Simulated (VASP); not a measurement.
# HfCo3B2 in VASP: single point with PBEsol

Aim: the single point of HfCo3B2 with PBEsol.

Program: VASP 6.6.1. These are calculated values, not measurements. Logs are shortened: lines on timing, memory, paths and dates and some standing lists are left out, and cuts for length are marked.

### Step 1. The cell of the first run

The typed cell holds 6 atoms: a = 4.801 Å, b = 4.801 Å, c = 3.011 Å, α = 90.00°, β = 90.00°, γ = 60.00°.

### Step 2. Single point, PBEsol

The input, INCAR:

```
  ALGO = Normal
  EDIFF = 1E-7
  ENCUT = 520
  GGA = PS
  ISIF = 2
  ISMEAR = -1
  LASPH = T
  LCHARG = F
  LREAL = F
  LWAVE = F
  NBANDS = 30
  NELM = 80
  PREC = Accurate
  SIGMA = 0.1
```

The input, KPOINTS:

```
k-points
0
Gamma
  8 8 11
```

The input, POSCAR:

```
HfCo3B2
1.0
    2.4003310000      4.1574930000      0.0000000000
   -2.4003310000      4.1574930000      0.0000000000
    0.0000000000      0.0000000000      3.0113250000
B Co Hf
2 3 1
Direct
    0.3333000000      0.3334000000      0.0000000000
    0.6666000000      0.6667000000      0.0000000000
    0.5000000000      0.5000000000      0.5000000000
    0.5000000000      0.0000000000      0.5000000000
    0.0000000000      0.5000000000      0.5000000000
    0.0000000000      0.0000000000      0.0000000000
```

Potentials or basis: VASP PAW PBE potentials, release 64 (B, Co, Hf_pv).

Command:

```console
$ cat potpaw_PBE.64/B/POTCAR potpaw_PBE.64/Co/POTCAR potpaw_PBE.64/Hf_pv/POTCAR > POTCAR
$ mpirun -np 1 vasp_std > vasp.out
```

OUTCAR:

```text
EDIFF = 1E-7
   ENCUT = 520
   GGA = PS
   ISIF = 2
   ISMEAR = -1
   LASPH = T
   LREAL = F
   NELM = 80
   PREC = Accurate

 ion  position               nearest neighbor table
   1  0.333  0.333  0.000-   3 2.05   3 2.05   5 2.05   5 2.05   4 2.05   4 2.05   6 2.77   6 2.77
                             6 2.77
   2  0.667  0.667  0.000-   3 2.05   3 2.05   4 2.05   4 2.05   5 2.05   5 2.05   6 2.77   6 2.77
                             6 2.77
   3  0.500  0.500  0.500-   1 2.05   2 2.05   1 2.05   2 2.05   4 2.40   5 2.40   4 2.40   5 2.40
                             6 2.83   6 2.83   6 2.83   6 2.83
   4  0.500  0.000  0.500-   2 2.05   2 2.05   1 2.05   1 2.05   3 2.40   3 2.40   5 2.40   5 2.40
                             6 2.83   6 2.83   6 2.83   6 2.83
   5  0.000  0.500  0.500-   1 2.05   1 2.05   2 2.05   2 2.05   3 2.40   3 2.40   4 2.40   4 2.40
                             6 2.83   6 2.83   6 2.83   6 2.83
   6  0.000  0.000  0.000-   2 2.77   1 2.77   2 2.77   1 2.77   2 2.77   1 2.77   4 2.83   5 2.83
                             4 2.83   5 2.83   5 2.83   5 2.83   4 2.83   4 2.83   3 2.83   3 2.83

  LATTYP: Found a hexagonal cell.
 ALAT       =     4.8006600541
 C/A-ratio  =     0.6272731179

  Lattice vectors:

 A1 = (   2.4003310000,  -4.1574930000,   0.0000000000)
 A2 = (   2.4003310000,   4.1574930000,   0.0000000000)
 A3 = (   0.0000000000,   0.0000000000,   3.0113250000)

Analysis of symmetry for initial positions (statically):
=====================================================================
 Subroutine PRICEL returns:
 Original cell was already a primitive cell.

 Routine SETGRP: Setting up the symmetry group for a
 hexagonal supercell.

 Subroutine GETGRP returns: Found  4 space group operations
 (whereof  4 operations were pure point group operations)
 out of a pool of 24 trial point group operations.

The static configuration has the point symmetry C_2v.

Analysis of symmetry for dynamics (positions and initial velocities):
=====================================================================
 Subroutine PRICEL returns:
 Original cell was already a primitive cell.

 Routine SETGRP: Setting up the symmetry group for a
 hexagonal supercell.

 Subroutine GETGRP returns: Found  4 space group operations
 (whereof  4 operations were pure point group operations)
 out of a pool of 24 trial point group operations.

The dynamic configuration has the point symmetry C_2v.

 Subroutine INISYM returns: Found  4 space group operations
[... 107 lines left out ...]
   EDIFFG = 0.1E-05   stopping-criterion for IOM
   NSW    =      0    number of steps for IOM
   IBRION =     -1    ionic relax: 0-MD 1-quasi-New 2-CG
   NFREE  =      0    steps in history (QN), initial steepest desc. (CG)
   ISIF   =      2    stress and relaxation
   ISYM   =      2    0-nonsym 1-usesym 2-fastsym
   POTIM  = 0.5000    time-step for ionic-motion
   TEBEG  =    0.0;   TEEND  =   0.0 temperature during run
   PSTRESS=    0.0 pullay stress
   NELECT =      43.0000    total number of electrons
   NUPDOWN=      -1.0000    fix difference up-down
   EMIN   =  10.00;   EMAX   =-10.00  energy-range for DOS
   EFERMI =   0.00;   METHOD = LEGACY
   ISMEAR =    -1;   SIGMA  =   0.10  broadening in eV -4-tet -1-fermi 0-gaus
   EFERMI_NEDOS =   21; number of points for ismear=-14 and -15
   IALGO  =     38    algorithm
   IMIX   =      4    mixing-type and parameters
     AMIX     =   0.40;   BMIX     =  1.00
     AMIX_MAG =   1.60;   BMIX_MAG =  1.00
  volume/ion in A,a.u.               =      10.02        67.60
  Fermi-wavevector in a.u.,A,eV,Ry     =   1.464202  2.766940 29.169346  2.143886
  Thomas-Fermi vector in A             =   2.580206
   LORBIT       =      0    0 simple, 1 ext, 2 COOP (PROOUT), +10 PAW based schemes
   GGA     = PS    functional components
   LHFCALC =     F    Hartree Fock is set to
   AEXX    =    0.0000 exact exchange contribution
   IVDW    =     0    specifies the selected vdW correction
   LEPSILON=     F    determine dielectric tensor
   LRPA    =     F    only Hartree local field effects (RPA)
 non-spin polarized calculation
  energy-cutoff  :      520.00
  volume of cell :       60.10
 maximum number of plane-waves:      1637
   NGX = 17   NGY = 17   NGZ = 11

 number of electron      43.0000000 magnetization

 Free energy of the ion-electron system (eV)
  ---------------------------------------------------
  ext. energy  EPLUGINS =         0.00000000
  ---------------------------------------------------
  free energy    TOTEN  =       -51.77647354 eV

  energy without entropy =      -51.68472640  energy(sigma->0) =      -51.73059997

 E-fermi :   9.2063     XC(G=0): -13.3328

 val. band max:        9.1935247040   @ k =   0.5000  -0.0000   0.0000
 cond. band min:       9.2237019407   @ k =  -0.1250   0.3750   0.4545
 fundamental gap:      0.0301772366
 Fermi energy:         9.2062978359

 k-point     1 :       0.0000    0.0000    0.0000
  band No.  band energies     occupation
      1     -21.4498      2.00000
      2     -21.4497      2.00000
      3     -21.1077      2.00000
      4      -2.5240      2.00000
      5       2.8710      2.00000
      6       2.8715      2.00000
[... 781 lines left out ...]
     29      15.6365      0.00000
     30      15.6406      0.00000

 [... further k-points ...]

------------------------ aborting loop because EDIFF is reached ----------------------------------------

  FORCE on cell =-STRESS in cart. coord.  units (eV):
  Direction    XX          YY          ZZ          XY          YZ          ZX
  --------------------------------------------------------------------------------------
  -------------------------------------------------------------------------------------
  Total       -1.3750464     -1.3741927     -0.5068945      0.0000000      0.0000000      0.0000000
  in kB      -36.6553742    -36.6326150    -13.5125677      0.0000000      0.0000000      0.0000000
  external PRESSURE =     -28.9335190 kB  Pullay stress =       0.0000000 kB

 VOLUME and BASIS-vectors are now :
 -----------------------------------------------------------------------------
  energy-cutoff  :      520.00
  volume of cell :       60.10
      direct lattice vectors                 reciprocal lattice vectors
     2.400331000  4.157493000  0.000000000     0.208304605  0.120264785  0.000000000
    -2.400331000  4.157493000  0.000000000    -0.208304605  0.120264785  0.000000000
     0.000000000  0.000000000  3.011325000     0.000000000  0.000000000  0.332079732

 POSITION                                       TOTAL-FORCE (eV/Angst)
 -----------------------------------------------------------------------------------
     -0.00024      2.77180      0.00000         0.001276     -0.001420      0.000000
     -0.00024      5.54319      0.00000         0.001276      0.001420      0.000000
      0.00000      4.15749      1.50566        -0.000015     -0.000000      0.000000
      1.20017      2.07875      1.50566        -0.001062      0.000604      0.000000
     -1.20017      2.07875      1.50566        -0.001062     -0.000604      0.000000
      0.00000      0.00000      0.00000        -0.000413     -0.000000      0.000000
 -----------------------------------------------------------------------------------
    total drift:                               -0.000001      0.000000      0.000000

  FREE ENERGIE OF THE ION-ELECTRON SYSTEM (eV)
  ---------------------------------------------------
  free  energy   TOTEN  =       -51.7764735392 eV

  energy  without entropy=      -51.6847264011  energy(sigma->0) =      -51.73059997
```

OSZICAR:

```text
N       E                     dE             d eps       ncg     rms          rms(c)
DAV:   1     0.301746344796E+03    0.30175E+03   -0.19254E+04  7568   0.168E+03
DAV:   2    -0.340861497604E+02   -0.33583E+03   -0.32129E+03  7614   0.391E+02
DAV:   3    -0.598231387312E+02   -0.25737E+02   -0.24540E+02  8618   0.120E+02
[... 11 lines left out ...]
DAV:  15    -0.517764747554E+02    0.38111E-04   -0.13248E-04 11678   0.154E-01    0.332E-02
DAV:  16    -0.517764743837E+02    0.37164E-06   -0.16322E-05  8850   0.390E-02    0.179E-02
DAV:  17    -0.517764733319E+02    0.10518E-05   -0.35610E-06 12194   0.180E-02    0.277E-03
DAV:  18    -0.517764735239E+02   -0.19195E-06   -0.49012E-07  8280   0.690E-03    0.252E-03
DAV:  19    -0.517764735392E+02   -0.15362E-07   -0.74234E-08  4644   0.293E-03
   1 F= -.51776474E+02 E0= -.51730600E+02  d E =-.917471E-01
```

Run time: 7.5 min. Hardware: 1 thread of Intel Xeon 8259CL, shared host; peak memory 0.34 GiB.

What came out:

```
Free energy            : -51.7765 eV
Pressure               : -2.9 GPa
Band gap on the k mesh : zero (an odd number of electrons rules out a gap without spin polarisation)
```

Caveat: the PAW data sets were made with another functional, which shifts forces and pressure a little; spin-orbit coupling is left out, which moves the levels of the heavy elements; the run has no spin polarisation. Spin polarisation is off, so any magnetic state and its effect on volume and gap are missing.

The gap in the log of VASP goes by the Fermi energy; the results here count the filled bands.